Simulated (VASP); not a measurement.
# NaSe (I4/mmm) in VASP: single point with r2SCAN

Aim: the single point of NaSe with r2SCAN.

All numbers are computed with VASP 6.6.1; they aren't measurements. Logs are shortened: lines on timing, memory, paths and dates and some standing lists are left out, and cuts for length are marked.

## 1. The cell of the first run

The structure is tetragonal, space group I4/mmm (No. 139). The conventional cell has a = 4.205 Å, b = 4.205 Å, c = 6.066 Å, α = 90.00°, β = 90.00°, γ = 90.00°. Na (site symmetry 4/mmm) has 6 Se at 2.97 to 3.03 Å within 3.9 Å. Se (site symmetry 4/mmm) has 6 Na at 2.97 to 3.03 Å within 3.9 Å.

## 2. Single point, r2SCAN

POSCAR reads:

```
NaSe
1.0
    0.0000000000      2.9735679233      3.0330392818
    2.9735679233      0.0000000000      3.0330392818
    2.9735679233      2.9735679233      0.0000000000
Na Se
1 1
Direct
    0.0000000000      0.0000000000      0.0000000000
    0.5000000000      0.5000000000      0.5000000000
```

INCAR.step1 reads:

```
SYSTEM = NaSe
  PREC = Accurate
  ENCUT = 550
  ISMEAR = 1
  SIGMA = 0.1
  LREAL = .False.
  LASPH = .True.
  NELM = 120
  NBANDS = 14
  GGA = PE
  ALGO = Normal
  EDIFF = 1E-5
  LWAVE = .True.
  LCHARG = .False.
  GGA_COMPAT = .False.
```

INCAR.step2 reads:

```
SYSTEM = NaSe
  PREC = Accurate
  ENCUT = 550
  EDIFF = 1E-6
  ISMEAR = 1
  SIGMA = 0.1
  LREAL = .False.
  LASPH = .True.
  NELM = 120
  ALGO = Normal
  ISIF = 2
  LWAVE = .False.
  LCHARG = .True.
  METAGGA = R2SCAN
  LMIXTAU = .True.
  LELF = .True.
  LVHAR = .True.
  NBANDS = 14
  ISTART = 1
  GGA_COMPAT = .False.
```

KPOINTS reads:

```
Automatic mesh
0
Gamma
  9 9 9
  0 0 0
```

Potentials or basis: VASP PAW PBE potentials, release 64 (Na_pv, Se).

Launch:

```sh
cat potpaw_PBE.64/Na_pv/POTCAR potpaw_PBE.64/Se/POTCAR > POTCAR
cp INCAR.step1 INCAR
mpirun -np 1 vasp_std > vasp.out
cp INCAR.step2 INCAR
mpirun -np 1 vasp_std > vasp.out
```

OUTCAR:

```text
SYSTEM = NaSe
   PREC = Accurate
   ENCUT = 550
   EDIFF = 1E-6
   ISMEAR = 1
   LREAL = .False.
   LASPH = .True.
   NELM = 120
   ISIF = 2
   METAGGA = R2SCAN
   ISTART = 1

 ion  position               nearest neighbor table
   1  0.000  0.000  0.000-
   2  0.500  0.500  0.500-

  LATTYP: Found a body centered tetragonal cell.
 ALAT       =     4.2052600858
 C/A-ratio  =     1.4424978336

  Lattice vectors:

 A1 = (  -2.9735679233,   0.0000000000,   3.0330392818)
 A2 = (   2.9735679233,   0.0000000000,   3.0330392818)
 A3 = (   0.0000000000,   2.9735679233,  -3.0330392818)

Analysis of symmetry for initial positions (statically):
=====================================================================
 Subroutine PRICEL returns:
 Original cell was already a primitive cell.

 Routine SETGRP: Setting up the symmetry group for a
 body centered tetragonal supercell.

 Subroutine GETGRP returns: Found 16 space group operations
 (whereof 16 operations were pure point group operations)
 out of a pool of 16 trial point group operations.

The static configuration has the point symmetry D_4h.

Analysis of symmetry for dynamics (positions and initial velocities):
=====================================================================
 Subroutine PRICEL returns:
 Original cell was already a primitive cell.

 Routine SETGRP: Setting up the symmetry group for a
 body centered tetragonal supercell.

 Subroutine GETGRP returns: Found 16 space group operations
 (whereof 16 operations were pure point group operations)
 out of a pool of 16 trial point group operations.

The dynamic configuration has the point symmetry D_4h.

 Subroutine INISYM returns: Found 16 space group operations
 (whereof 16 operations are pure point group operations),
 and found     1 'primitive' translations

----------------------------------------------------------------------------------------

                                     Primitive cell

  volume of cell :      53.6369

  direct lattice vectors                    reciprocal lattice vectors
     0.000000000  2.973567923  3.033039282    -0.168148168  0.168148168  0.164851146
     2.973567923  0.000000000  3.033039282     0.168148168 -0.168148168  0.164851146
     2.973567923  2.973567923  0.000000000     0.168148168  0.168148168 -0.164851146

  length of vectors
     4.247520863  4.247520863  4.205260086     0.289350157  0.289350157  0.289350157

  position of ions in fractional coordinates (direct lattice)
     0.000000000  0.000000000  0.000000000
     0.500000000  0.500000000  0.500000000

  ion indices of the primitive-cell ions
[... 81 lines left out ...]
   ISIF   =      2    stress and relaxation
   ISYM   =      2    0-nonsym 1-usesym 2-fastsym
   POTIM  = 0.5000    time-step for ionic-motion
   TEBEG  =    0.0;   TEEND  =   0.0 temperature during run
   PSTRESS=    0.0 pullay stress
   NELECT =      13.0000    total number of electrons
   NUPDOWN=      -1.0000    fix difference up-down
   EMIN   =  10.00;   EMAX   =-10.00  energy-range for DOS
   EFERMI =   0.00;   METHOD = LEGACY
   ISMEAR =     1;   SIGMA  =   0.10  broadening in eV -4-tet -1-fermi 0-gaus
   EFERMI_NEDOS =   21; number of points for ismear=-14 and -15
   IALGO  =     38    algorithm
   IMIX   =      4    mixing-type and parameters
     AMIX     =   0.40;   BMIX     =  1.00
     AMIX_MAG =   1.60;   BMIX_MAG =  1.00
  volume/ion in A,a.u.               =      26.82       180.98
  Fermi-wavevector in a.u.,A,eV,Ry     =   1.020708  1.928858 14.175149  1.041844
  Thomas-Fermi vector in A             =   2.154292
   LORBIT       =      0    0 simple, 1 ext, 2 COOP (PROOUT), +10 PAW based schemes
   METAGGA = R2SCAN    functional components
   LHFCALC =     F    Hartree Fock is set to
   AEXX    =    0.0000 exact exchange contribution
   IVDW    =     0    specifies the selected vdW correction
   LEPSILON=     F    determine dielectric tensor
   LRPA    =     F    only Hartree local field effects (RPA)
 non-spin polarized calculation
 Methfessel and Paxton  Order N= 1 SIGMA  =   0.10
  energy-cutoff  :      550.00
  volume of cell :       53.64
 maximum number of plane-waves:      1588
   NGX = 17   NGY = 17   NGZ = 17

 number of electron      13.0000006 magnetization

 Free energy of the ion-electron system (eV)
  ---------------------------------------------------
  ext. energy  EPLUGINS =         0.00000000
  ---------------------------------------------------
  free energy    TOTEN  =       -18.89870589 eV

  energy without entropy =      -18.89791934  energy(sigma->0) =      -18.89844371

 E-fermi :  -0.2960     XC(G=0):  -8.4848

 val. band max:       -0.2976965461   @ k =   0.1111   0.1111   0.0000
 cond. band min:      -0.2958781873   @ k =   0.1111  -0.0000   0.0000
 fundamental gap:      0.0018183588
 Fermi energy:        -0.2960111824

 k-point     1 :       0.0000    0.0000    0.0000
  band No.  band energies     occupation
      1     -23.3150      2.00000
      2     -23.3150      2.00000
      3     -23.3148      2.00000
      4     -12.0814      2.00000
      5       0.1586     -0.00000
      6       0.1586     -0.00000
      7       0.1782     -0.00000
      8       4.4061      0.00000
      9       8.9847      0.00000
     10       9.1345      0.00000
     11       9.1345      0.00000
     12      11.2577      0.00000
     13      11.5256      0.00000
     14      12.1828      0.00000
[... 377 lines left out ...]
      1     -23.3246      2.00000
      2     -23.3189      2.00000
      3     -23.3188      2.00000
      4     -11.5489      2.00000
      5      -2.1926      2.00000
      6      -0.6897      2.00000
      7      -0.6897      2.00000
      8       5.8478      0.00000
      9       6.2205      0.00000
     10      10.9484      0.00000
     11      13.3249      0.00000
     12      13.3249      0.00000
     13      13.5118      0.00000
     14      16.0886      0.00000

 [... further k-points ...]
[... 5 lines left out ...]
  --------------------------------------------------------------------------------------
  -------------------------------------------------------------------------------------
  Total       -0.4042560     -0.4042560     -0.6707512      0.0000000      0.0000000     -0.0000000
  in kB      -12.0754500    -12.0754500    -20.0358743      0.0000000      0.0000000     -0.0000000
  external PRESSURE =     -14.7289248 kB  Pullay stress =       0.0000000 kB

 VOLUME and BASIS-vectors are now :
 -----------------------------------------------------------------------------
  energy-cutoff  :      550.00
  volume of cell :       53.64
      direct lattice vectors                 reciprocal lattice vectors
     0.000000000  2.973567923  3.033039282    -0.168148168  0.168148168  0.164851146
     2.973567923  0.000000000  3.033039282     0.168148168 -0.168148168  0.164851146
     2.973567923  2.973567923  0.000000000     0.168148168  0.168148168 -0.164851146

 POSITION                                       TOTAL-FORCE (eV/Angst)
 -----------------------------------------------------------------------------------
      0.00000      0.00000      0.00000         0.000000      0.000000      0.000000
      2.97357      2.97357      3.03304        -0.000000      0.000000     -0.000000
 -----------------------------------------------------------------------------------
    total drift:                                0.000000     -0.000000     -0.000000

  FREE ENERGIE OF THE ION-ELECTRON SYSTEM (eV)
  ---------------------------------------------------
  free  energy   TOTEN  =       -18.8987058941 eV

  energy  without entropy=      -18.8979193425  energy(sigma->0) =      -18.89844371
```

OUTCAR.step1:

```text
SYSTEM = NaSe
   PREC = Accurate
   ENCUT = 550
   ISMEAR = 1
   LREAL = .False.
   LASPH = .True.
[... 630 lines left out ...]
      0.00000      0.00000      0.00000         0.000000      0.000000     -0.000000
      2.97357      2.97357      3.03304        -0.000000     -0.000000      0.000000
 -----------------------------------------------------------------------------------
    total drift:                                0.000000     -0.000000     -0.000000

  FREE ENERGIE OF THE ION-ELECTRON SYSTEM (eV)
  ---------------------------------------------------
  free  energy   TOTEN  =        -5.6184532893 eV

  energy  without entropy=       -5.6181651031  energy(sigma->0) =       -5.61835723
```

OSZICAR.step1:

```text
N       E                     dE             d eps       ncg     rms          rms(c)
DAV:   1     0.793031888430E+02    0.79303E+02   -0.63412E+03  2100   0.869E+02
DAV:   2     0.190061738849E+00   -0.79113E+02   -0.75189E+02  2226   0.239E+02
DAV:   3    -0.555911616706E+01   -0.57492E+01   -0.56201E+01  2736   0.586E+01
DAV:   4    -0.565449581395E+01   -0.95380E-01   -0.95132E-01  2340   0.787E+00
DAV:   5    -0.565565012994E+01   -0.11543E-02   -0.11543E-02  2820   0.926E-01    0.121E+00
DAV:   6    -0.562259437881E+01    0.33056E-01   -0.33943E-02  2612   0.113E+00    0.760E-01
DAV:   7    -0.561768400373E+01    0.49104E-02   -0.30008E-02  2794   0.976E-01    0.295E-01
DAV:   8    -0.561846532455E+01   -0.78132E-03   -0.20948E-03  2442   0.381E-01    0.808E-02
DAV:   9    -0.561844316448E+01    0.22160E-04   -0.52959E-05  2508   0.703E-02    0.345E-02
DAV:  10    -0.561845330956E+01   -0.10145E-04   -0.21561E-05  2538   0.446E-02    0.398E-03
DAV:  11    -0.561845328929E+01    0.20271E-07   -0.18785E-06  1578   0.159E-02
   1 F= -.56184533E+01 E0= -.56183572E+01  d E =-.288186E-03
```

Run time: 2.7 min. Hardware: 1 thread of Intel Xeon 8481C, shared host; peak memory 0.22 GiB.

Results:

```
Free energy            : -18.8987 eV
Pressure               : -1.5 GPa
Band gap on the k mesh : zero (an odd number of electrons rules out a gap without spin polarisation)
```

Stress tensor (GPa, compression positive):
```
-1.21  0.00  0.00
 0.00 -1.21  0.00
 0.00  0.00 -2.00
```

Levels at points of the mesh, in eV from the Fermi level:
```
           k point  band 4  band 5  band 6  band 7  band 8  band 9  band 10  band 11
(0.00, 0.00, 0.00)  -11.79    0.45    0.45    0.47    4.70    9.28     9.43     9.43
```

Caveat: the PAW data sets were made with another functional, which shifts forces and pressure a little; an odd number of electrons without spin polarisation forces a metal; a magnetic or distorted state may lie lower.
